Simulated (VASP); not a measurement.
# InAg3 (Pm-3m) in VASP: further runs

InAg3 is run at these levels: PBEsol; tasks: single point.

Everything below comes from runs of VASP 6.6.1. Logs are shortened: lines on timing, memory, paths and dates and some standing lists are left out, and cuts for length are marked.

## 1. The cell of the first run

It takes space group Pm-3m (No. 221, cubic). The conventional cell has a = 4.179 Å, b = 4.179 Å, c = 4.179 Å, α = 90.00°, β = 90.00°, γ = 90.00°. Within 3.9 Å of In (site symmetry m-3m) lie 12 Ag at 2.96 Å. Ag (site symmetry 4/mmm) has 4 In at 2.96 Å and 8 Ag at 2.96 Å within 3.9 Å.

## 2. Single point, PBEsol (18.25 Å³/atom)

Contents of INCAR:

```
SYSTEM = InAg3
PREC     = Accurate       ! precision mode
ENCUT    = 520            ! plane-wave cutoff, eV
EDIFF    = 1E-6           ! SCF threshold, eV
ISMEAR   = 0              ! smearing method
SIGMA    = 0.1            ! smearing width, eV
LREAL    = .FALSE.        ! projectors in reciprocal space
LASPH    = .TRUE.         ! aspherical terms in the spheres
NELM     = 60             ! most SCF steps
ALGO     = Fast           ! electronic algorithm
ISIF     = 2              ! what is computed and relaxed
LWAVE    = .FALSE.        ! write WAVECAR
LCHARG   = .FALSE.        ! write CHGCAR
GGA      = PS             ! functional
NBANDS   = 31             ! bands
```

Contents of KPOINTS:

```
Automatic mesh
0
G
  10 10 10
  0 0 0
```

Contents of POSCAR:

```
InAg3
1.0
    4.1791407980      0.0000000000      0.0000000000
    0.0000000000      4.1791407980      0.0000000000
    0.0000000000      0.0000000000      4.1791407980
In Ag
1 3
Direct
    0.0000000000      0.0000000000      0.0000000000
    0.0000000000      0.5000000000      0.5000000000
    0.5000000000      0.0000000000      0.5000000000
    0.5000000000      0.5000000000      0.0000000000
```

Potentials or basis: VASP PAW PBE potentials, release 64 (In_d, Ag).

Launch:

```console
cat potpaw_PBE.64/In_d/POTCAR potpaw_PBE.64/Ag/POTCAR > POTCAR
mpirun -np 1 vasp_std > vasp.out
```

OUTCAR:

```text
SYSTEM = InAg3
   PREC = Accurate
   ENCUT = 520
   EDIFF = 1E-6
   ISMEAR = 0
   LREAL = .FALSE.
   LASPH = .TRUE.
   NELM = 60
   ISIF = 2
   GGA = PS

 ion  position               nearest neighbor table
   1  0.000  0.000  0.000-   2 2.96   3 2.96   4 2.96   2 2.96   3 2.96   2 2.96   4 2.96   2 2.96
                             3 2.96   4 2.96   3 2.96   4 2.96
   2  0.000  0.500  0.500-   1 2.96   3 2.96   4 2.96   1 2.96   4 2.96   1 2.96   3 2.96   1 2.96
                             3 2.96   4 2.96   4 2.96   3 2.96
   3  0.500  0.000  0.500-   1 2.96   2 2.96   4 2.96   1 2.96   4 2.96   2 2.96   4 2.96   4 2.96
                             1 2.96   2 2.96   1 2.96   2 2.96
   4  0.500  0.500  0.000-   1 2.96   2 2.96   3 2.96   2 2.96   3 2.96   1 2.96   3 2.96   3 2.96
                             1 2.96   2 2.96   2 2.96   1 2.96

  LATTYP: Found a simple cubic cell.
 ALAT       =     4.1791407980

  Lattice vectors:

 A1 = (   4.1791407980,   0.0000000000,   0.0000000000)
 A2 = (   0.0000000000,   4.1791407980,   0.0000000000)
 A3 = (   0.0000000000,   0.0000000000,   4.1791407980)

Analysis of symmetry for initial positions (statically):
=====================================================================
 Subroutine PRICEL returns:
 Original cell was already a primitive cell.

 Routine SETGRP: Setting up the symmetry group for a
 simple cubic supercell.

 Subroutine GETGRP returns: Found 48 space group operations
 (whereof 48 operations were pure point group operations)
 out of a pool of 48 trial point group operations.

The static configuration has the point symmetry O_h .

Analysis of symmetry for dynamics (positions and initial velocities):
=====================================================================
 Subroutine PRICEL returns:
 Original cell was already a primitive cell.

 Routine SETGRP: Setting up the symmetry group for a
 simple cubic supercell.

 Subroutine GETGRP returns: Found 48 space group operations
 (whereof 48 operations were pure point group operations)
 out of a pool of 48 trial point group operations.

The dynamic configuration has the point symmetry O_h .

 Subroutine INISYM returns: Found 48 space group operations
 (whereof 48 operations are pure point group operations),
 and found     1 'primitive' translations

----------------------------------------------------------------------------------------

                                     Primitive cell

  volume of cell :      72.9896

  direct lattice vectors                    reciprocal lattice vectors
     4.179140798  0.000000000  0.000000000     0.239283635  0.000000000  0.000000000
     0.000000000  4.179140798  0.000000000     0.000000000  0.239283635  0.000000000
     0.000000000  0.000000000  4.179140798     0.000000000  0.000000000  0.239283635

  length of vectors
     4.179140798  4.179140798  4.179140798     0.239283635  0.239283635  0.239283635

  position of ions in fractional coordinates (direct lattice)
     0.000000000  0.000000000  0.000000000
     0.000000000  0.500000000  0.500000000
     0.500000000  0.000000000  0.500000000
     0.500000000  0.500000000  0.000000000

  ion indices of the primitive-cell ions
   primitive index   ion index
                 1           1
                 2           2
                 3           3
                 4           4

----------------------------------------------------------------------------------------

 KPOINTS: Automatic mesh

Automatic generation of k-mesh.
 Grid dimensions read from file:
 generate k-points for:   10   10   10

 Generating k-lattice:

  Cartesian coordinates                     Fractional coordinates (reciprocal lattice)
     0.023928363  0.000000000  0.000000000     0.100000000  0.000000000  0.000000000
     0.000000000  0.023928363  0.000000000     0.000000000  0.100000000  0.000000000
     0.000000000  0.000000000  0.023928363     0.000000000  0.000000000  0.100000000

  Length of vectors
     0.023928363  0.023928363  0.023928363

  Shift w.r.t. Gamma in fractional coordinates (k-lattice)
     0.000000000  0.000000000  0.000000000

 Subroutine IBZKPT returns following result:
 ===========================================

 Found     56 irreducible k-points:

 Following reciprocal coordinates:
            Coordinates               Weight
  0.000000  0.000000  0.000000      1.000000
  0.100000  0.000000  0.000000      6.000000
  0.200000  0.000000  0.000000      6.000000
  0.300000  0.000000  0.000000      6.000000
  0.400000  0.000000  0.000000      6.000000
  0.500000  0.000000  0.000000      3.000000
[... 16 lines left out ...]
  0.200000  0.100000  0.100000     24.000000
  0.300000  0.100000  0.100000     24.000000
 [... further k-points ...]
   k-points           NKPTS =     56   k-points in BZ     NKDIM =     56   number of bands    NBANDS=     31
   number of dos      NEDOS =    301   number of ions     NIONS =      4
   total plane-waves  NPLWV =  32768
   dimension x,y,z NGX =    32 NGY =   32 NGZ =   32
   dimension x,y,z NGXF=    64 NGYF=   64 NGZF=   64
   ions per type =               1   3
   NGX,Y,Z   is equivalent  to a cutoff of  12.73, 12.73, 12.73 a.u.
   NGXF,Y,Z  is equivalent  to a cutoff of  25.46, 25.46, 25.46 a.u.
 SYSTEM =  InAg3
   PREC   = accura    normal or accurate (medium, high low for compatibility)
   ISTART =      0    job   : 0-new  1-cont  2-samecut
   ICHARG =      2    charge: 1-file 2-atom 10-const
   ISPIN  =      1    spin polarized calculation?
   LNONCOLLINEAR =      F non collinear calculations
   LSORBIT =      F    spin-orbit coupling
   LASPH  =      T    aspherical Exc in radial PAW
   ENCUT  =  520.0 eV  38.22 Ry    6.18 a.u.   7.77  7.77  7.77*2*pi/ulx,y,z
   NELM   =     60;   NELMIN=  2; NELMDL= -5     # of ELM steps
   EDIFF  = 0.1E-05   stopping-criterion for ELM
   LREAL  =      F    real-space projection
   EDIFFG = 0.1E-04   stopping-criterion for IOM
   NSW    =      0    number of steps for IOM
   IBRION =     -1    ionic relax: 0-MD 1-quasi-New 2-CG
   NFREE  =      0    steps in history (QN), initial steepest desc. (CG)
   ISIF   =      2    stress and relaxation
   ISYM   =      2    0-nonsym 1-usesym 2-fastsym
   POTIM  = 0.5000    time-step for ionic-motion
   TEBEG  =    0.0;   TEEND  =   0.0 temperature during run
   PSTRESS=    0.0 pullay stress
   NELECT =      46.0000    total number of electrons
   NUPDOWN=      -1.0000    fix difference up-down
   EMIN   =  10.00;   EMAX   =-10.00  energy-range for DOS
   EFERMI =   0.00;   METHOD = LEGACY
   ISMEAR =     0;   SIGMA  =   0.10  broadening in eV -4-tet -1-fermi 0-gaus
   EFERMI_NEDOS =   21; number of points for ismear=-14 and -15
   IALGO  =     68    algorithm
   IMIX   =      4    mixing-type and parameters
     AMIX     =   0.40;   BMIX     =  1.00
     AMIX_MAG =   1.60;   BMIX_MAG =  1.00
  volume/ion in A,a.u.               =      18.25       123.14
  Fermi-wavevector in a.u.,A,eV,Ry     =   1.403591  2.652402 26.804381  1.970066
  Thomas-Fermi vector in A             =   2.526237
   LORBIT       =      0    0 simple, 1 ext, 2 COOP (PROOUT), +10 PAW based schemes
   GGA     = PS    functional components
   LHFCALC =     F    Hartree Fock is set to
   AEXX    =    0.0000 exact exchange contribution
   IVDW    =     0    specifies the selected vdW correction
   LEPSILON=     F    determine dielectric tensor
   LRPA    =     F    only Hartree local field effects (RPA)
 non-spin polarized calculation
 RMM-DIIS sequential band-by-band and
 Gauss-broadening in eV      SIGMA  =   0.10
  energy-cutoff  :      520.00
  volume of cell :       72.99
 maximum number of plane-waves:      1988
 NGX is ok and might be reduce to    32
   NGX = 15   NGY = 15   NGZ = 15

 number of electron      46.0000035 magnetization

 Free energy of the ion-electron system (eV)
  ---------------------------------------------------
  ext. energy  EPLUGINS =         0.00000000
  ---------------------------------------------------
  free energy    TOTEN  =       -13.13945640 eV

  energy without entropy =      -13.13406347  energy(sigma->0) =      -13.13675993

 E-fermi :   8.8432     XC(G=0): -12.0922

 val. band max:        8.8383697197   @ k =   0.1000   0.0000   0.0000
 cond. band min:       8.8823133706   @ k =   0.5000   0.3000   0.3000
 fundamental gap:      0.0439436509
 Fermi energy:         8.8431897275

 k-point     1 :       0.0000    0.0000    0.0000
  band No.  band energies     occupation
      1      -5.8460      2.00000
      2      -5.8460      2.00000
      3      -5.8121      2.00000
      4      -5.8121      2.00000
      5      -5.8121      2.00000
      6      -0.4453      2.00000
[... 23 lines left out ...]
     30      16.8495      0.00000
     31      18.0033      0.00000

 k-point     2 :       0.1000    0.0000    0.0000
  band No.  band energies     occupation
      1      -5.8438      2.00000
      2      -5.8387      2.00000
      3      -5.8115      2.00000
      4      -5.8105      2.00000
      5      -5.8105      2.00000
      6      -0.3518      2.00000
[... 23 lines left out ...]
     30      16.7148      0.00000
     31      17.5941      0.00000

 k-point     3 :       0.2000    0.0000    0.0000
  band No.  band energies     occupation
      1      -5.8380      2.00000
      2      -5.8195      2.00000
      3      -5.8099      2.00000
      4      -5.8063      2.00000
      5      -5.8063      2.00000
      6      -0.0757      2.00000
[... 23 lines left out ...]
     30      16.2566      0.00000
     31      16.7179      0.00000

 k-point     4 :       0.3000    0.0000    0.0000
  band No.  band energies     occupation
      1      -5.8309      2.00000
      2      -5.8079      2.00000
      3      -5.8010      2.00000
      4      -5.8010      2.00000
      5      -5.7958      2.00000
      6       0.3650      2.00000
[... 23 lines left out ...]
     30      15.8120      0.00000
     31      17.7175      0.00000

 k-point     5 :       0.4000    0.0000    0.0000
  band No.  band energies     occupation
      1      -5.8251      2.00000
      2      -5.8062      2.00000
      3      -5.7967      2.00000
      4      -5.7967      2.00000
      5      -5.7765      2.00000
      6       0.9138      2.00000
[... 23 lines left out ...]
     30      15.0971      0.00000
     31      19.8075      0.00000
[... 542 lines left out ...]
     30      16.0678      0.00000
     31      16.7546      0.00000

 k-point    22 :       0.1000    0.1000    0.1000
  band No.  band energies     occupation
      1      -5.8326      2.00000
      2      -5.8326      2.00000
      3      -5.8088      2.00000
      4      -5.8088      2.00000
      5      -5.8081      2.00000
      6      -0.1679      2.00000
[... 23 lines left out ...]
     30      16.2698      0.00000
     31      17.7217      0.00000

 k-point    23 :       0.2000    0.1000    0.1000
  band No.  band energies     occupation
      1      -5.8286      2.00000
      2      -5.8158      2.00000
      3      -5.8064      2.00000
      4      -5.8051      2.00000
      5      -5.8046      2.00000
      6       0.1009      2.00000
[... 23 lines left out ...]
     30      16.6348      0.00000
     31      17.6953      0.00000

 k-point    24 :       0.3000    0.1000    0.1000
  band No.  band energies     occupation
      1      -5.8227      2.00000
      2      -5.8071      2.00000
      3      -5.8028      2.00000
      4      -5.8016      2.00000
      5      -5.7888      2.00000
      6       0.5262      2.00000
[... 23 lines left out ...]
     30      17.2517      0.00000
     31      17.2834      0.00000

 [... further k-points ...]

------------------------ aborting loop because EDIFF is reached ----------------------------------------

  FORCE on cell =-STRESS in cart. coord.  units (eV):
  Direction    XX          YY          ZZ          XY          YZ          ZX
  --------------------------------------------------------------------------------------
  -------------------------------------------------------------------------------------
  Total       -1.3347534     -1.3347534     -1.3347534     -0.0000000      0.0000000     -0.0000000
  in kB      -29.2988525    -29.2988525    -29.2988525     -0.0000000      0.0000000     -0.0000000
  external PRESSURE =     -29.2988525 kB  Pullay stress =       0.0000000 kB

 VOLUME and BASIS-vectors are now :
 -----------------------------------------------------------------------------
  energy-cutoff  :      520.00
  volume of cell :       72.99
      direct lattice vectors                 reciprocal lattice vectors
     4.179140798  0.000000000  0.000000000     0.239283635  0.000000000  0.000000000
     0.000000000  4.179140798  0.000000000     0.000000000  0.239283635  0.000000000
     0.000000000  0.000000000  4.179140798     0.000000000  0.000000000  0.239283635

 POSITION                                       TOTAL-FORCE (eV/Angst)
 -----------------------------------------------------------------------------------
      0.00000      0.00000      0.00000         0.000000      0.000000      0.000000
      0.00000      2.08957      2.08957         0.000000      0.000000      0.000000
      2.08957      0.00000      2.08957         0.000000      0.000000      0.000000
      2.08957      2.08957      0.00000         0.000000      0.000000      0.000000
 -----------------------------------------------------------------------------------
    total drift:                                0.000000     -0.000000     -0.000000

  FREE ENERGIE OF THE ION-ELECTRON SYSTEM (eV)
  ---------------------------------------------------
  free  energy   TOTEN  =       -13.1394564025 eV

  energy  without entropy=      -13.1340634652  energy(sigma->0) =      -13.13675993
```

Wall time 2.2 min (1 thread of Intel Xeon 8259CL, shared host); peak memory 0.25 GiB.

Results:

```yaml
Free_energy: -13.1395 eV
Pressure: -2.9 GPa
Band_gap_on_the_k_mesh: zero (bands 23 and 24 overlap by 4.99 eV)
```

Levels at points of the mesh, in eV from the Fermi level:
```
           k point  band 20  band 21  band 22  band 23  band 24  band 25  band 26  band 27
(0.00, 0.00, 0.00)    -3.29    -3.29    -0.25    -0.25    -0.25     2.86     4.61     4.61
(0.50, 0.00, 0.00)    -4.26    -3.86    -3.29     3.17     3.17     3.24     4.23     4.23
(0.50, 0.50, 0.00)    -4.18    -3.14    -2.55    -1.73    -1.73     5.44     5.46     6.86
(0.50, 0.50, 0.50)    -3.50    -2.30    -2.30    -2.30    -0.80    -0.52     1.84     1.84
```

Caveat: the PAW data sets were made with another functional, which shifts forces and pressure a little; spin-orbit coupling is left out, which moves the levels of the heavy elements.

(Part 1 of 2 ends here.)
